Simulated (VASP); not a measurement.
# ZrPbO3 in VASP: further runs

ZrPbO3 is run at these levels: r2SCAN; tasks: single point.

All numbers are computed with VASP 6.6.1; they aren't measurements. Logs are shortened: lines on timing, memory, paths and dates and some standing lists are left out, and cuts for length are marked.

### 1 The cell of the first run

The structure is tetragonal, space group P4/mmm (No. 123). The conventional cell has a = 4.546 Å, b = 4.546 Å, c = 4.377 Å, α = 90.00°, β = 90.00°, γ = 90.00°. Within 2.9 Å of Zr (site symmetry 4/mmm) lie 6 O at 2.19 to 2.27 Å. Pb (site symmetry 4/mmm) has 12 O at 3.16 to 3.21 Å and 8 Zr at 3.89 Å within 4.2 Å. O (site symmetry mmm) has 2 Zr at 2.27 Å within 3.0 Å. Within 2.9 Å of O (site symmetry 4/mmm) lie 2 Zr at 2.19 Å.

### 2 Single point, r2SCAN (strain +0.080 along x and y, +0.040 along z)

POSCAR reads:

```
ZrPbO3
1.0
    4.5456476400      0.0000000000      0.0000000000
    0.0000000000      4.5456476400      0.0000000000
    0.0000000000      0.0000000000      4.3772903200
Zr Pb O
1 1 3
Direct
    0.0000000000      0.0000000000      0.0000000000
    0.5000000000      0.5000000000      0.5000000000
    0.5000000000      0.0000000000      0.0000000000
    0.0000000000      0.0000000000      0.5000000000
    0.0000000000      0.5000000000      0.0000000000
```

INCAR.step1 reads:

```
PREC     = Accurate       # precision mode
ENCUT    = 520            # plane-wave cutoff, eV
ISMEAR   = 0              # smearing method
SIGMA    = 0.05           # smearing width, eV
LREAL    = False          # projectors in reciprocal space
LASPH    = True           # aspherical terms in the spheres
NELM     = 80             # most SCF steps
NBANDS   = 30             # bands
GGA      = PE             # functional
ALGO     = Normal         # electronic algorithm
EDIFF    = 1E-4           # SCF threshold, eV
LWAVE    = True           # write WAVECAR
LCHARG   = False          # write CHGCAR
```

INCAR.step2 reads:

```
PREC     = Accurate       # precision mode
ENCUT    = 520            # plane-wave cutoff, eV
EDIFF    = 1E-6           # SCF threshold, eV
ISMEAR   = 0              # smearing method
SIGMA    = 0.05           # smearing width, eV
LREAL    = False          # projectors in reciprocal space
LASPH    = True           # aspherical terms in the spheres
NELM     = 80             # most SCF steps
ALGO     = Normal         # electronic algorithm
ISIF     = 2              # what is computed and relaxed
LWAVE    = False          # write WAVECAR
LCHARG   = False          # write CHGCAR
METAGGA  = R2SCAN         # meta-GGA
LMIXTAU  = True         
NBANDS   = 30             # bands
ISTART   = 1
```

KPOINTS reads:

```
Automatic mesh
0
Gamma
  6 6 6
```

Potentials or basis: VASP PAW PBE potentials, release 64 (Zr_sv, Pb_d, O).

Launch:

```console
> cat potpaw_PBE.64/Zr_sv/POTCAR potpaw_PBE.64/Pb_d/POTCAR potpaw_PBE.64/O/POTCAR > POTCAR
> cp INCAR.step1 INCAR
> mpirun -np 1 vasp_std > vasp.out
> cp INCAR.step2 INCAR
> mpirun -np 1 vasp_std > vasp.out
```

OUTCAR:

```text
PREC = Accurate
   ENCUT = 520
   EDIFF = 1E-6
   ISMEAR = 0
   LREAL = False
   LASPH = True
   NELM = 80
   ISIF = 2
   METAGGA = R2SCAN
   ISTART = 1

 ion  position               nearest neighbor table
   1  0.000  0.000  0.000-   4 2.19   4 2.19   5 2.27   3 2.27   5 2.27   3 2.27   2 3.89   2 3.89
                             2 3.89   2 3.89   2 3.89   2 3.89   2 3.89   2 3.89
   2  0.500  0.500  0.500-   1 3.89   1 3.89   1 3.89   1 3.89   1 3.89   1 3.89   1 3.89   1 3.89

   3  0.500  0.000  0.000-   1 2.27   1 2.27
   4  0.000  0.000  0.500-   1 2.19   1 2.19
   5  0.000  0.500  0.000-   1 2.27   1 2.27

  LATTYP: Found a simple tetragonal cell.
 ALAT       =     4.5456476400
 C/A-ratio  =     0.9629629630

  Lattice vectors:

 A1 = (   4.5456476400,   0.0000000000,   0.0000000000)
 A2 = (   0.0000000000,   4.5456476400,   0.0000000000)
 A3 = (   0.0000000000,   0.0000000000,   4.3772903200)

Analysis of symmetry for initial positions (statically):
=====================================================================
 Subroutine PRICEL returns:
 Original cell was already a primitive cell.

 Routine SETGRP: Setting up the symmetry group for a
 simple tetragonal supercell.

 Subroutine GETGRP returns: Found 16 space group operations
 (whereof 16 operations were pure point group operations)
 out of a pool of 16 trial point group operations.

The static configuration has the point symmetry D_4h.

Analysis of symmetry for dynamics (positions and initial velocities):
=====================================================================
 Subroutine PRICEL returns:
 Original cell was already a primitive cell.

 Routine SETGRP: Setting up the symmetry group for a
 simple tetragonal supercell.

 Subroutine GETGRP returns: Found 16 space group operations
 (whereof 16 operations were pure point group operations)
 out of a pool of 16 trial point group operations.

The dynamic configuration has the point symmetry D_4h.

 Subroutine INISYM returns: Found 16 space group operations
 (whereof 16 operations are pure point group operations),
 and found     1 'primitive' translations

----------------------------------------------------------------------------------------
[... 96 lines left out ...]
   LASPH  =      T    aspherical Exc in radial PAW
   ENCUT  =  520.0 eV  38.22 Ry    6.18 a.u.   8.45  8.45  8.14*2*pi/ulx,y,z
   NELM   =     80;   NELMIN=  2; NELMDL=  0     # of ELM steps
   EDIFF  = 0.1E-05   stopping-criterion for ELM
   LREAL  =      F    real-space projection
   EDIFFG = 0.1E-04   stopping-criterion for IOM
   NSW    =      0    number of steps for IOM
   IBRION =     -1    ionic relax: 0-MD 1-quasi-New 2-CG
   NFREE  =      0    steps in history (QN), initial steepest desc. (CG)
   ISIF   =      2    stress and relaxation
   ISYM   =      2    0-nonsym 1-usesym 2-fastsym
   POTIM  = 0.5000    time-step for ionic-motion
   TEBEG  =    0.0;   TEEND  =   0.0 temperature during run
   PSTRESS=    0.0 pullay stress
   NELECT =      44.0000    total number of electrons
   NUPDOWN=      -1.0000    fix difference up-down
   EMIN   =  10.00;   EMAX   =-10.00  energy-range for DOS
   EFERMI =   0.00;   METHOD = LEGACY
   ISMEAR =     0;   SIGMA  =   0.05  broadening in eV -4-tet -1-fermi 0-gaus
   EFERMI_NEDOS =   21; number of points for ismear=-14 and -15
   IALGO  =     38    algorithm
   IMIX   =      4    mixing-type and parameters
     AMIX     =   0.40;   BMIX     =  1.00
     AMIX_MAG =   1.60;   BMIX_MAG =  1.00
  volume/ion in A,a.u.               =      18.09       122.07
  Fermi-wavevector in a.u.,A,eV,Ry     =   1.287538  2.433094 22.555118  1.657754
  Thomas-Fermi vector in A             =   2.419546
   LORBIT       =      0    0 simple, 1 ext, 2 COOP (PROOUT), +10 PAW based schemes
   METAGGA = R2SCAN    functional components
   LHFCALC =     F    Hartree Fock is set to
   AEXX    =    0.0000 exact exchange contribution
   IVDW    =     0    specifies the selected vdW correction
   LEPSILON=     F    determine dielectric tensor
   LRPA    =     F    only Hartree local field effects (RPA)
 non-spin polarized calculation
 Gauss-broadening in eV      SIGMA  =   0.05
  energy-cutoff  :      520.00
  volume of cell :       90.45
 maximum number of plane-waves:      2468
 NGX is ok and might be reduce to    36
   NGX = 17   NGY = 17   NGZ = 17

 number of electron      44.0000010 magnetization

 Free energy of the ion-electron system (eV)
  ---------------------------------------------------
  ext. energy  EPLUGINS =         0.00000000
  ---------------------------------------------------
  free energy    TOTEN  =      -108.70195105 eV

  energy without entropy =     -108.70195105  energy(sigma->0) =     -108.70195105

 E-fermi :   3.5240     XC(G=0): -10.3610

 val. band max:        3.2218963615   @ k =   0.5000   0.0000   0.5000
 cond. band min:       5.2158711740   @ k =   0.0000   0.0000   0.5000
 fundamental gap:      1.9939748124
 Fermi energy:         3.5240153697

 k-point     1 :       0.0000    0.0000    0.0000
  band No.  band energies     occupation
      1     -46.7169      2.00000
      2     -23.9281      2.00000
      3     -23.9281      2.00000
      4     -23.9203      2.00000
      5     -13.9637      2.00000
      6     -13.9090      2.00000
[... 781 lines left out ...]
     29       9.5421      0.00000
     30      12.5510      0.00000

 [... further k-points ...]

------------------------ aborting loop because EDIFF is reached ----------------------------------------

  FORCE on cell =-STRESS in cart. coord.  units (eV):
  Direction    XX          YY          ZZ          XY          YZ          ZX
  --------------------------------------------------------------------------------------
  -------------------------------------------------------------------------------------
  Total      -13.7271856    -13.7271856    -12.2108222      0.0000000     -0.0000000      0.0000000
  in kB     -243.1617158   -243.1617158   -216.3010382      0.0000000     -0.0000000      0.0000000
  external PRESSURE =    -234.2081566 kB  Pullay stress =       0.0000000 kB

 VOLUME and BASIS-vectors are now :
 -----------------------------------------------------------------------------
  energy-cutoff  :      520.00
  volume of cell :       90.45
      direct lattice vectors                 reciprocal lattice vectors
     4.545647640  0.000000000  0.000000000     0.219990655  0.000000000  0.000000000
     0.000000000  4.545647640  0.000000000     0.000000000  0.219990655  0.000000000
     0.000000000  0.000000000  4.377290320     0.000000000  0.000000000  0.228451834

 POSITION                                       TOTAL-FORCE (eV/Angst)
 -----------------------------------------------------------------------------------
      0.00000      0.00000      0.00000         0.000000      0.000000      0.000000
      2.27282      2.27282      2.18865         0.000000      0.000000      0.000000
      2.27282      0.00000      0.00000         0.000000      0.000000      0.000000
      0.00000      0.00000      2.18865         0.000000      0.000000      0.000000
      0.00000      2.27282      0.00000         0.000000      0.000000      0.000000
 -----------------------------------------------------------------------------------
    total drift:                                0.000000      0.000000     -0.000000

  FREE ENERGIE OF THE ION-ELECTRON SYSTEM (eV)
  ---------------------------------------------------
  free  energy   TOTEN  =      -108.7019510460 eV

  energy  without entropy=     -108.7019510460  energy(sigma->0) =     -108.70195105
```

OSZICAR.step1:

```text
N       E                     dE             d eps       ncg     rms          rms(c)
DAV:   1     0.505438434177E+03    0.50544E+03   -0.22320E+04  2400   0.159E+03
DAV:   2     0.162296500096E+02   -0.48921E+03   -0.45895E+03  2592   0.440E+02
DAV:   3    -0.445481335570E+02   -0.60778E+02   -0.59301E+02  3106   0.162E+02
DAV:   4    -0.475528258674E+02   -0.30047E+01   -0.29955E+01  3876   0.338E+01
DAV:   5    -0.476560210529E+02   -0.10320E+00   -0.10311E+00  3366   0.504E+00    0.214E+01
DAV:   6    -0.385679356934E+02    0.90881E+01   -0.53093E+01  2712   0.391E+01    0.930E+00
DAV:   7    -0.380277888700E+02    0.54015E+00   -0.58094E+00  3454   0.131E+01    0.586E+00
DAV:   8    -0.378933627426E+02    0.13443E+00   -0.85185E-01  3216   0.935E+00    0.183E+00
DAV:   9    -0.378794460901E+02    0.13917E-01   -0.10329E-01  3386   0.233E+00    0.758E-01
DAV:  10    -0.378790906274E+02    0.35546E-03   -0.15930E-02  2934   0.105E+00    0.379E-01
DAV:  11    -0.378796517022E+02   -0.56107E-03   -0.40989E-03  3436   0.523E-01    0.130E-01
DAV:  12    -0.378796100249E+02    0.41677E-04   -0.86854E-04  2628   0.225E-01
   1 F= -.37879610E+02 E0= -.37879610E+02  d E =-.348230E-13
```

Wall time 8.4 min (1 thread of AMD EPYC 7R13 (Zen 3), shared host); peak memory 0.25 GiB.

Results:

```yaml
Free_energy: -108.7020 eV
Pressure: -23.4 GPa
Band_gap_on_the_k_mesh: 1.99 eV, indirect (least direct gap 2.39 eV)
```

Levels at points of the mesh, in eV from the valence-band top:
| k point | band 20 | band 21 | band 22 | band 23 | band 24 | band 25 |
| --- | --- | --- | --- | --- | --- | --- |
| (0.00, 0.00, 0.00) | -0.65 | -0.65 | -0.65 | 3.34 | 3.42 | 3.42 |
| (0.50, 0.00, 0.00) | -0.60 | -0.55 | -0.50 | 2.18 | 3.46 | 4.24 |
| (0.50, 0.50, 0.00) | -1.42 | -1.22 | -0.05 | 3.63 | 3.63 | 4.01 |
| (0.00, 0.00, 0.50) | -0.58 | -0.58 | -0.40 | 1.99 | 3.40 | 4.31 |
| (0.50, 0.00, 0.50) | -1.50 | -1.24 | 0.00 | 3.70 | 3.77 | 3.89 |
| (0.50, 0.50, 0.50) | -0.06 | -0.03 | -0.03 | 4.65 | 4.71 | 4.71 |

Caveat: the cell differs from its parent crystal (strain +0.080 along x and y, +0.040 along z); the PAW data sets were made with another functional, which shifts forces and pressure a little; spin-orbit coupling is left out, which moves the levels of the heavy elements. A k mesh can miss the band edges.

### 3 Single point, r2SCAN (strain -0.080 along x and y, -0.080 along z)

Changes to POSCAR since step 2:

```diff
@@ -2,5 +2,5 @@
 1.0
-    4.5456476400      0.0000000000      0.0000000000
-    0.0000000000      4.5456476400      0.0000000000
-    0.0000000000      0.0000000000      4.3772903200
+    3.8722183600      0.0000000000      0.0000000000
+    0.0000000000      3.8722183600      0.0000000000
+    0.0000000000      0.0000000000      3.8722183600
 Zr Pb O
```

INCAR.step1 reads:

```
PREC     = Accurate       # precision mode
ENCUT    = 520            # plane-wave cutoff, eV
ISMEAR   = 0              # smearing method
SIGMA    = 0.05           # smearing width, eV
LREAL    = F              # projectors in reciprocal space
LASPH    = T              # aspherical terms in the spheres
NELM     = 80             # most SCF steps
NBANDS   = 30             # bands
GGA      = PE             # functional
ALGO     = Normal         # electronic algorithm
EDIFF    = 1E-4           # SCF threshold, eV
LWAVE    = T              # write WAVECAR
LCHARG   = F              # write CHGCAR
```

INCAR.step2 reads:

```
PREC     = Accurate       # precision mode
ENCUT    = 520            # plane-wave cutoff, eV
EDIFF    = 1E-6           # SCF threshold, eV
ISMEAR   = 0              # smearing method
SIGMA    = 0.05           # smearing width, eV
LREAL    = F              # projectors in reciprocal space
LASPH    = T              # aspherical terms in the spheres
NELM     = 80             # most SCF steps
ALGO     = Normal         # electronic algorithm
ISIF     = 2              # what is computed and relaxed
LWAVE    = F              # write WAVECAR
LCHARG   = T              # write CHGCAR
METAGGA  = R2SCAN         # meta-GGA
LMIXTAU  = T            
LELF     = T              # ELF
LVHAR    = T            
NBANDS   = 30             # bands
ISTART   = 1
```

KPOINTS reads:

```
regular mesh
0
Gamma
  6 6 6
```

Potentials or basis: VASP PAW PBE potentials, release 64 (Zr_sv, Pb_d, O).

Launch:

```console
> cat potpaw_PBE.64/Zr_sv/POTCAR potpaw_PBE.64/Pb_d/POTCAR potpaw_PBE.64/O/POTCAR > POTCAR
> cp INCAR.step1 INCAR
> mpirun -np 1 vasp_std > vasp.out
> cp INCAR.step2 INCAR
> mpirun -np 1 vasp_std > vasp.out
```

Run time: 2 min. Hardware: 1 thread of Intel Xeon 6975P-C, shared host; peak memory 0.19 GiB.

The run converged. Its results:

* Free energy: -108.2180 eV
* Pressure: 58.7 GPa
* Band gap on the k mesh: 2.89 eV, direct

Levels at points of the mesh, in eV from the valence-band top:
| k point | band 19 | band 20 | band 21 | band 22 | band 23 | band 24 | band 25 | band 26 |
| --- | --- | --- | --- | --- | --- | --- | --- | --- |
| (0.00, 0.00, 0.00) | -2.19 | -0.61 | -0.61 | -0.61 | 4.16 | 4.16 | 4.16 | 8.11 |
| (0.50, 0.00, 0.00) | -2.40 | -0.66 | -0.66 | 0.00 | 2.89 | 4.18 | 6.12 | 6.12 |
| (0.50, 0.50, 0.00) | -3.37 | -1.70 | -0.77 | -0.75 | 5.01 | 5.42 | 5.42 | 7.23 |
| (0.50, 0.50, 0.50) | -4.22 | -0.81 | -0.81 | -0.81 | 6.97 | 6.97 | 6.97 | 9.13 |

Caveat: the cell differs from its parent crystal (strain -0.080 along x and y, -0.080 along z); the PAW data sets were made with another functional, which shifts forces and pressure a little; spin-orbit coupling is left out, which moves the levels of the heavy elements. A k mesh can miss the band edges.

### 4 Single point, r2SCAN (strain -0.040 along x and y, -0.040 along z)

Changes to POSCAR since step 3:

```diff
@@ -2,5 +2,5 @@
 1.0
-    3.8722183600      0.0000000000      0.0000000000
-    0.0000000000      3.8722183600      0.0000000000
-    0.0000000000      0.0000000000      3.8722183600
+    4.0405756800      0.0000000000      0.0000000000
+    0.0000000000      4.0405756800      0.0000000000
+    0.0000000000      0.0000000000      4.0405756800
 Zr Pb O
```

INCAR.step1 reads:

```
ALGO     = Normal         # electronic algorithm
EDIFF    = 1E-4           # SCF threshold, eV
ENCUT    = 520            # plane-wave cutoff, eV
GGA      = PE             # functional
ISMEAR   = 0              # smearing method
LASPH    = True           # aspherical terms in the spheres
LCHARG   = False          # write CHGCAR
LREAL    = False          # projectors in reciprocal space
LWAVE    = True           # write WAVECAR
NBANDS   = 30             # bands
NELM     = 60             # most SCF steps
PREC     = Accurate       # precision mode
SIGMA    = 0.05           # smearing width, eV
```

INCAR.step2 reads:

```
ALGO     = Normal         # electronic algorithm
EDIFF    = 1E-6           # SCF threshold, eV
ENCUT    = 520            # plane-wave cutoff, eV
ISIF     = 2              # what is computed and relaxed
ISMEAR   = 0              # smearing method
ISTART   = 1            
LASPH    = True           # aspherical terms in the spheres
LCHARG   = False          # write CHGCAR
LMIXTAU  = True         
LREAL    = False          # projectors in reciprocal space
LWAVE    = False          # write WAVECAR
METAGGA  = R2SCAN         # meta-GGA
NBANDS   = 30             # bands
NELM     = 60             # most SCF steps
PREC     = Accurate       # precision mode
SIGMA    = 0.05           # smearing width, eV
```

KPOINTS reads:

```
k-points
0
Gamma
  6 6 6
```

Launch:

```console
> cat potpaw_PBE.64/Zr_sv/POTCAR potpaw_PBE.64/Pb_d/POTCAR potpaw_PBE.64/O/POTCAR > POTCAR
> cp INCAR.step1 INCAR
> mpirun -np 1 vasp_std > vasp.out
> cp INCAR.step2 INCAR
> mpirun -np 1 vasp_std > vasp.out
```

Wall time 2.3 min (1 thread of Intel Xeon 6975P-C, shared host); peak memory 0.19 GiB.

Results (log left out):

* Free energy: -110.0310 eV
* Pressure: 18.3 GPa
* Band gap on the k mesh: 2.92 eV, direct

Levels at points of the mesh, in eV from the valence-band top:
| k point | band 18 | band 19 | band 20 | band 21 | band 22 | band 23 | band 24 | band 25 | band 26 | band 27 |
| --- | --- | --- | --- | --- | --- | --- | --- | --- | --- | --- |
| (0.00, 0.00, 0.00) | -1.41 | -1.41 | -0.51 | -0.51 | -0.51 | 4.29 | 4.29 | 4.29 | 7.45 | 7.45 |
| (0.50, 0.00, 0.00) | -1.81 | -1.65 | -0.57 | -0.57 | 0.00 | 2.92 | 4.34 | 5.85 | 5.85 | 7.60 |
| (0.50, 0.50, 0.00) | -2.49 | -2.49 | -1.61 | -0.80 | -0.23 | 4.97 | 5.15 | 5.15 | 6.80 | 6.80 |
| (0.50, 0.50, 0.50) | -4.50 | -3.78 | -0.26 | -0.26 | -0.26 | 6.53 | 6.53 | 6.53 | 8.35 | 8.35 |

Caveat: the cell differs from its parent crystal (strain -0.040 along x and y, -0.040 along z); the PAW data sets were made with another functional, which shifts forces and pressure a little; spin-orbit coupling is left out, which moves the levels of the heavy elements. A k mesh can miss the band edges.

### 5 The runs side by side

```tsv
cell	gap on the mesh (eV)	pressure (GPa)
a = 4.546, b = 4.546, c = 4.377 Å, 5 atoms	1.99	-23.4
a = 3.872 Å, 5 atoms	2.89	58.7
a = 4.041 Å, 5 atoms	2.92	18.3
```

Alike in all rows: task single point; level r2SCAN; potentials or basis VASP PAW PBE potentials, release 64 (Zr_sv, Pb_d, O); no spin polarisation; k mesh 6 × 6 × 6; cutoff (eV) 520; smearing gaussian 0.05 eV.

Caveats: the PAW data sets were made with another functional, which shifts forces and pressure a little; spin-orbit coupling is left out, which moves the levels of the heavy elements.

Absolute energies hang on the potentials; compare differences alone.
